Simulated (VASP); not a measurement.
# LaPd3 (Pm-3m) in VASP: single point with r2SCAN

Aim: the single point of LaPd3 with r2SCAN.

All numbers are computed with VASP 6.6.1; they aren't measurements. Logs are shortened: lines on timing, memory, paths and dates and some standing lists are left out, and cuts for length are marked.

## (1) The cell of the first run

The structure is cubic, space group Pm-3m (No. 221). Conventional cell: a = 4.203 Å, b = 4.203 Å, c = 4.203 Å, α = 90.00°, β = 90.00°, γ = 90.00°. La (site symmetry m-3m) has 12 Pd at 2.97 Å within 3.9 Å. Within 3.9 Å of Pd (site symmetry 4/mmm) lie 4 La at 2.97 Å and 8 Pd at 2.97 Å.

## (2) Single point, r2SCAN

Input file POSCAR:

```
LaPd3
1.0
    4.2026620300      0.0000000000      0.0000000000
    0.0000000000      4.2026620300      0.0000000000
    0.0000000000      0.0000000000      4.2026620300
La Pd
1 3
Direct
    0.0000000000      0.0000000000      0.0000000000
    0.5000000000      0.0000000000      0.5000000000
    0.0000000000      0.5000000000      0.5000000000
    0.5000000000      0.5000000000      0.0000000000
```

Input file INCAR.step1:

```
SYSTEM = LaPd3
PREC     = Accurate       ! precision mode
ENCUT    = 520            ! plane-wave cutoff, eV
ISMEAR   = -5             ! smearing method
SIGMA    = 0.05           ! smearing width, eV
LREAL    = .FALSE.        ! projectors in reciprocal space
LASPH    = .TRUE.         ! aspherical terms in the spheres
NELM     = 100            ! most SCF steps
LMAXMIX  = 6              ! l up to which the mixer works
GGA      = PE             ! functional
ALGO     = Normal         ! electronic algorithm
EDIFF    = 1E-4           ! SCF threshold, eV
LWAVE    = .TRUE.         ! write WAVECAR
LCHARG   = .FALSE.        ! write CHGCAR
```

Input file INCAR.step2:

```
SYSTEM = LaPd3
PREC     = Accurate       ! precision mode
ENCUT    = 520            ! plane-wave cutoff, eV
EDIFF    = 1E-6           ! SCF threshold, eV
ISMEAR   = -1             ! smearing method
SIGMA    = 0.05           ! smearing width, eV
LREAL    = .FALSE.        ! projectors in reciprocal space
LASPH    = .TRUE.         ! aspherical terms in the spheres
NELM     = 100            ! most SCF steps
ALGO     = Normal         ! electronic algorithm
ISIF     = 2              ! what is computed and relaxed
LWAVE    = .FALSE.        ! write WAVECAR
LCHARG   = .FALSE.        ! write CHGCAR
LMAXMIX  = 6              ! l up to which the mixer works
METAGGA  = R2SCAN         ! meta-GGA
LMIXTAU  = .TRUE.       
LORBIT   = 10             ! projections on sites
ISTART   = 1
```

Input file KPOINTS:

```
Automatic mesh
0
G
  8 8 8
  0 0 0
```

Potentials or basis: VASP PAW PBE potentials, release 64 (La, Pd).

On the command line:

```bash
cat potpaw_PBE.64/La/POTCAR potpaw_PBE.64/Pd/POTCAR > POTCAR
cp INCAR.step1 INCAR
mpirun -np 1 vasp_std > vasp.out
cp INCAR.step2 INCAR
mpirun -np 1 vasp_std > vasp.out
```

OUTCAR:

```text
SYSTEM = LaPd3
   PREC = Accurate
   ENCUT = 520
   EDIFF = 1E-6
   ISMEAR = -1
   LREAL = .FALSE.
   LASPH = .TRUE.
   NELM = 100
   ISIF = 2
   METAGGA = R2SCAN
   LORBIT = 10
   ISTART = 1

 ion  position               nearest neighbor table
   1  0.000  0.000  0.000-   2 2.97   3 2.97   4 2.97   2 2.97   3 2.97   3 2.97   4 2.97   3 2.97
                             2 2.97   4 2.97   2 2.97   4 2.97
   2  0.500  0.000  0.500-   1 2.97   3 2.97   4 2.97   1 2.97   4 2.97   3 2.97   4 2.97   4 2.97
                             1 2.97   3 2.97   1 2.97   3 2.97
   3  0.000  0.500  0.500-   1 2.97   2 2.97   4 2.97   1 2.97   4 2.97   1 2.97   2 2.97   1 2.97
                             2 2.97   4 2.97   4 2.97   2 2.97
   4  0.500  0.500  0.000-   1 2.97   2 2.97   3 2.97   2 2.97   3 2.97   1 2.97   2 2.97   2 2.97
                             1 2.97   3 2.97   3 2.97   1 2.97

  LATTYP: Found a simple cubic cell.
 ALAT       =     4.2026620300

  Lattice vectors:

 A1 = (   4.2026620300,   0.0000000000,   0.0000000000)
 A2 = (   0.0000000000,   4.2026620300,   0.0000000000)
 A3 = (   0.0000000000,   0.0000000000,   4.2026620300)

Analysis of symmetry for initial positions (statically):
=====================================================================
 Subroutine PRICEL returns:
 Original cell was already a primitive cell.

 Routine SETGRP: Setting up the symmetry group for a
 simple cubic supercell.

 Subroutine GETGRP returns: Found 48 space group operations
 (whereof 48 operations were pure point group operations)
 out of a pool of 48 trial point group operations.

The static configuration has the point symmetry O_h .

Analysis of symmetry for dynamics (positions and initial velocities):
=====================================================================
 Subroutine PRICEL returns:
 Original cell was already a primitive cell.

 Routine SETGRP: Setting up the symmetry group for a
 simple cubic supercell.

 Subroutine GETGRP returns: Found 48 space group operations
 (whereof 48 operations were pure point group operations)
 out of a pool of 48 trial point group operations.

The dynamic configuration has the point symmetry O_h .

 Subroutine INISYM returns: Found 48 space group operations
 (whereof 48 operations are pure point group operations),
 and found     1 'primitive' translations

----------------------------------------------------------------------------------------

                                     Primitive cell

  volume of cell :      74.2290

  direct lattice vectors                    reciprocal lattice vectors
     4.202662030  0.000000000  0.000000000     0.237944425  0.000000000  0.000000000
     0.000000000  4.202662030  0.000000000     0.000000000  0.237944425  0.000000000
     0.000000000  0.000000000  4.202662030     0.000000000  0.000000000  0.237944425

  length of vectors
     4.202662030  4.202662030  4.202662030     0.237944425  0.237944425  0.237944425

  position of ions in fractional coordinates (direct lattice)
     0.000000000  0.000000000  0.000000000
     0.500000000  0.000000000  0.500000000
     0.000000000  0.500000000  0.500000000
     0.500000000  0.500000000  0.000000000

  ion indices of the primitive-cell ions
   primitive index   ion index
                 1           1
                 2           2
                 3           3
                 4           4

----------------------------------------------------------------------------------------

 KPOINTS: Automatic mesh

Automatic generation of k-mesh.
 Grid dimensions read from file:
 generate k-points for:    8    8    8

 Generating k-lattice:

  Cartesian coordinates                     Fractional coordinates (reciprocal lattice)
     0.029743053  0.000000000  0.000000000     0.125000000  0.000000000  0.000000000
     0.000000000  0.029743053  0.000000000     0.000000000  0.125000000  0.000000000
     0.000000000  0.000000000  0.029743053     0.000000000  0.000000000  0.125000000

  Length of vectors
     0.029743053  0.029743053  0.029743053

  Shift w.r.t. Gamma in fractional coordinates (k-lattice)
     0.000000000  0.000000000  0.000000000

 Subroutine IBZKPT returns following result:
 ===========================================

 Found     35 irreducible k-points:

 Following reciprocal coordinates:
            Coordinates               Weight
  0.000000  0.000000  0.000000      1.000000
  0.125000  0.000000  0.000000      6.000000
  0.250000  0.000000  0.000000      6.000000
  0.375000  0.000000  0.000000      6.000000
  0.500000  0.000000  0.000000      3.000000
  0.125000  0.125000  0.000000     12.000000
[... 16 lines left out ...]
  0.375000  0.375000  0.125000     24.000000
  0.500000  0.375000  0.125000     24.000000
 [... further k-points ...]
   k-points           NKPTS =     35   k-points in BZ     NKDIM =     35   number of bands    NBANDS=     24
   number of dos      NEDOS =    301   number of ions     NIONS =      4
   total plane-waves  NPLWV =  32768
   dimension x,y,z NGX =    32 NGY =   32 NGZ =   32
   dimension x,y,z NGXF=    64 NGYF=   64 NGZF=   64
   ions per type =               1   3
   NGX,Y,Z   is equivalent  to a cutoff of  12.66, 12.66, 12.66 a.u.
   NGXF,Y,Z  is equivalent  to a cutoff of  25.32, 25.32, 25.32 a.u.
 SYSTEM =  LaPd3
   PREC   = accura    normal or accurate (medium, high low for compatibility)
   ISTART =      1    job   : 0-new  1-cont  2-samecut
   ICHARG =      0    charge: 1-file 2-atom 10-const
   ISPIN  =      1    spin polarized calculation?
   LNONCOLLINEAR =      F non collinear calculations
   LSORBIT =      F    spin-orbit coupling
   LASPH  =      T    aspherical Exc in radial PAW
   ENCUT  =  520.0 eV  38.22 Ry    6.18 a.u.   7.81  7.81  7.81*2*pi/ulx,y,z
   NELM   =    100;   NELMIN=  2; NELMDL=  0     # of ELM steps
   EDIFF  = 0.1E-05   stopping-criterion for ELM
   LREAL  =      F    real-space projection
   EDIFFG = 0.1E-04   stopping-criterion for IOM
   NSW    =      0    number of steps for IOM
   IBRION =     -1    ionic relax: 0-MD 1-quasi-New 2-CG
   NFREE  =      0    steps in history (QN), initial steepest desc. (CG)
   ISIF   =      2    stress and relaxation
   ISYM   =      2    0-nonsym 1-usesym 2-fastsym
   POTIM  = 0.5000    time-step for ionic-motion
   TEBEG  =    0.0;   TEEND  =   0.0 temperature during run
   PSTRESS=    0.0 pullay stress
   NELECT =      41.0000    total number of electrons
   NUPDOWN=      -1.0000    fix difference up-down
   EMIN   =  10.00;   EMAX   =-10.00  energy-range for DOS
   EFERMI =   0.00;   METHOD = LEGACY
   ISMEAR =    -1;   SIGMA  =   0.05  broadening in eV -4-tet -1-fermi 0-gaus
   EFERMI_NEDOS =   21; number of points for ismear=-14 and -15
   IALGO  =     38    algorithm
   IMIX   =      4    mixing-type and parameters
     AMIX     =   0.40;   BMIX     =  1.00
     AMIX_MAG =   1.60;   BMIX_MAG =  1.00
  volume/ion in A,a.u.               =      18.56       125.23
  Fermi-wavevector in a.u.,A,eV,Ry     =   1.343213  2.538305 24.547930  1.804222
  Thomas-Fermi vector in A             =   2.471305
   LORBIT       =     10    0 simple, 1 ext, 2 COOP (PROOUT), +10 PAW based schemes
   METAGGA = R2SCAN    functional components
   LHFCALC =     F    Hartree Fock is set to
   AEXX    =    0.0000 exact exchange contribution
   IVDW    =     0    specifies the selected vdW correction
   LEPSILON=     F    determine dielectric tensor
   LRPA    =     F    only Hartree local field effects (RPA)
 non-spin polarized calculation
  energy-cutoff  :      520.00
  volume of cell :       74.23
 maximum number of plane-waves:      2021
 NGX is ok and might be reduce to    32
   NGX = 15   NGY = 15   NGZ = 15

 number of electron      41.0000014 magnetization

 Free energy of the ion-electron system (eV)
  ---------------------------------------------------
  ext. energy  EPLUGINS =         0.00000000
  ---------------------------------------------------
  free energy    TOTEN  =      -101.93337821 eV

  energy without entropy =     -101.92534751  energy(sigma->0) =     -101.92936286

 E-fermi :   9.5551     XC(G=0): -12.8919

 val. band max:        9.4947751972   @ k =   0.3750   0.3750   0.1250
 cond. band min:       9.5818002301   @ k =   0.5000   0.5000   0.1250
 fundamental gap:      0.0870250329
 Fermi energy:         9.5551374571

 k-point     1 :       0.0000    0.0000    0.0000
  band No.  band energies     occupation
      1     -23.2807      2.00000
      2      -6.6064      2.00000
      3      -6.6064      2.00000
      4      -6.6064      2.00000
      5       4.0214      2.00000
      6       4.6322      2.00000
[... 16 lines left out ...]
     23      12.4972      0.00000
     24      12.8880      0.00000

 k-point     2 :       0.1250    0.0000    0.0000
  band No.  band energies     occupation
      1     -23.2762      2.00000
      2      -6.6821      2.00000
      3      -6.6139      2.00000
      4      -6.6139      2.00000
      5       4.2247      2.00000
      6       4.7521      2.00000
[... 16 lines left out ...]
     23      12.5282      0.00000
     24      12.8259      0.00000

 k-point     3 :       0.2500    0.0000    0.0000
  band No.  band energies     occupation
      1     -23.2654      2.00000
      2      -6.8576      2.00000
      3      -6.6318      2.00000
      4      -6.6318      2.00000
      5       4.7506      2.00000
      6       5.0856      2.00000
[... 16 lines left out ...]
     23      12.3672      0.00000
     24      12.6371      0.00000
[... 514 lines left out ...]
 k-point    23 :       0.3750    0.3750    0.1250
  band No.  band energies     occupation
      1     -23.2353      2.00000
      2      -6.9535      2.00000
      3      -6.9132      2.00000
      4      -6.7123      2.00000
      5       5.7174      2.00000
      6       5.7933      2.00000
[... 16 lines left out ...]
     23      11.9568      0.00000
     24      12.6808      0.00000

 k-point    24 :       0.5000    0.3750    0.1250
  band No.  band energies     occupation
      1     -23.2326      2.00000
      2      -6.9772      2.00000
      3      -6.9199      2.00000
      4      -6.7158      2.00000
      5       5.7681      2.00000
      6       5.9341      2.00000
[... 16 lines left out ...]
     23      11.8497      0.00000
     24      12.7150      0.00000

 [... further k-points ...]

------------------------ aborting loop because EDIFF is reached ----------------------------------------

  FORCE on cell =-STRESS in cart. coord.  units (eV):
  Direction    XX          YY          ZZ          XY          YZ          ZX
  --------------------------------------------------------------------------------------
  -------------------------------------------------------------------------------------
  Total       -0.0008812     -0.0008812     -0.0008812     -0.0000000     -0.0000000      0.0000000
  in kB       -0.0190193     -0.0190193     -0.0190193     -0.0000000     -0.0000000      0.0000000
  external PRESSURE =      -0.0190193 kB  Pullay stress =       0.0000000 kB

 VOLUME and BASIS-vectors are now :
 -----------------------------------------------------------------------------
  energy-cutoff  :      520.00
  volume of cell :       74.23
      direct lattice vectors                 reciprocal lattice vectors
     4.202662030  0.000000000  0.000000000     0.237944425  0.000000000  0.000000000
     0.000000000  4.202662030  0.000000000     0.000000000  0.237944425  0.000000000
     0.000000000  0.000000000  4.202662030     0.000000000  0.000000000  0.237944425

 POSITION                                       TOTAL-FORCE (eV/Angst)
 -----------------------------------------------------------------------------------
      0.00000      0.00000      0.00000         0.000000      0.000000      0.000000
      2.10133      0.00000      2.10133         0.000000      0.000000      0.000000
      0.00000      2.10133      2.10133         0.000000      0.000000      0.000000
      2.10133      2.10133      0.00000         0.000000      0.000000      0.000000
 -----------------------------------------------------------------------------------
    total drift:                                0.000000     -0.000000     -0.000000

  FREE ENERGIE OF THE ION-ELECTRON SYSTEM (eV)
  ---------------------------------------------------
  free  energy   TOTEN  =      -101.9333782116 eV

  energy  without entropy=     -101.9253475080  energy(sigma->0) =     -101.92936286

 total charge

# of ion       s       p       d       f       tot
--------------------------------------------------
    1        2.043   5.624   0.829   0.216   8.713
    2        0.513   0.325   8.624   0.000   9.463
    3        0.513   0.325   8.624   0.000   9.463
    4        0.513   0.325   8.624   0.000   9.463
--------------------------------------------------
tot          3.583   6.600  26.702   0.216  37.102
```

It took 1.8 min on 1 thread of Intel Xeon Platinum 8488C (Sapphire Rapids), shared host; peak memory 0.23 GiB.

Results:

| Item | Value |
| --- | --- |
| Free energy | -101.9334 eV |
| Pressure | 0.0 GPa |
| Band gap on the k mesh | zero (an odd number of electrons rules out a gap without spin polarisation) |
| Valence electrons inside the program's atomic spheres | La 8.71; Pd 9.46 |

Caveat: the PAW data sets were made with another functional, which shifts forces and pressure a little; spin-orbit coupling is left out, which moves the levels of the heavy elements.

The gap in the log of VASP goes by the Fermi energy; the results here count the filled bands.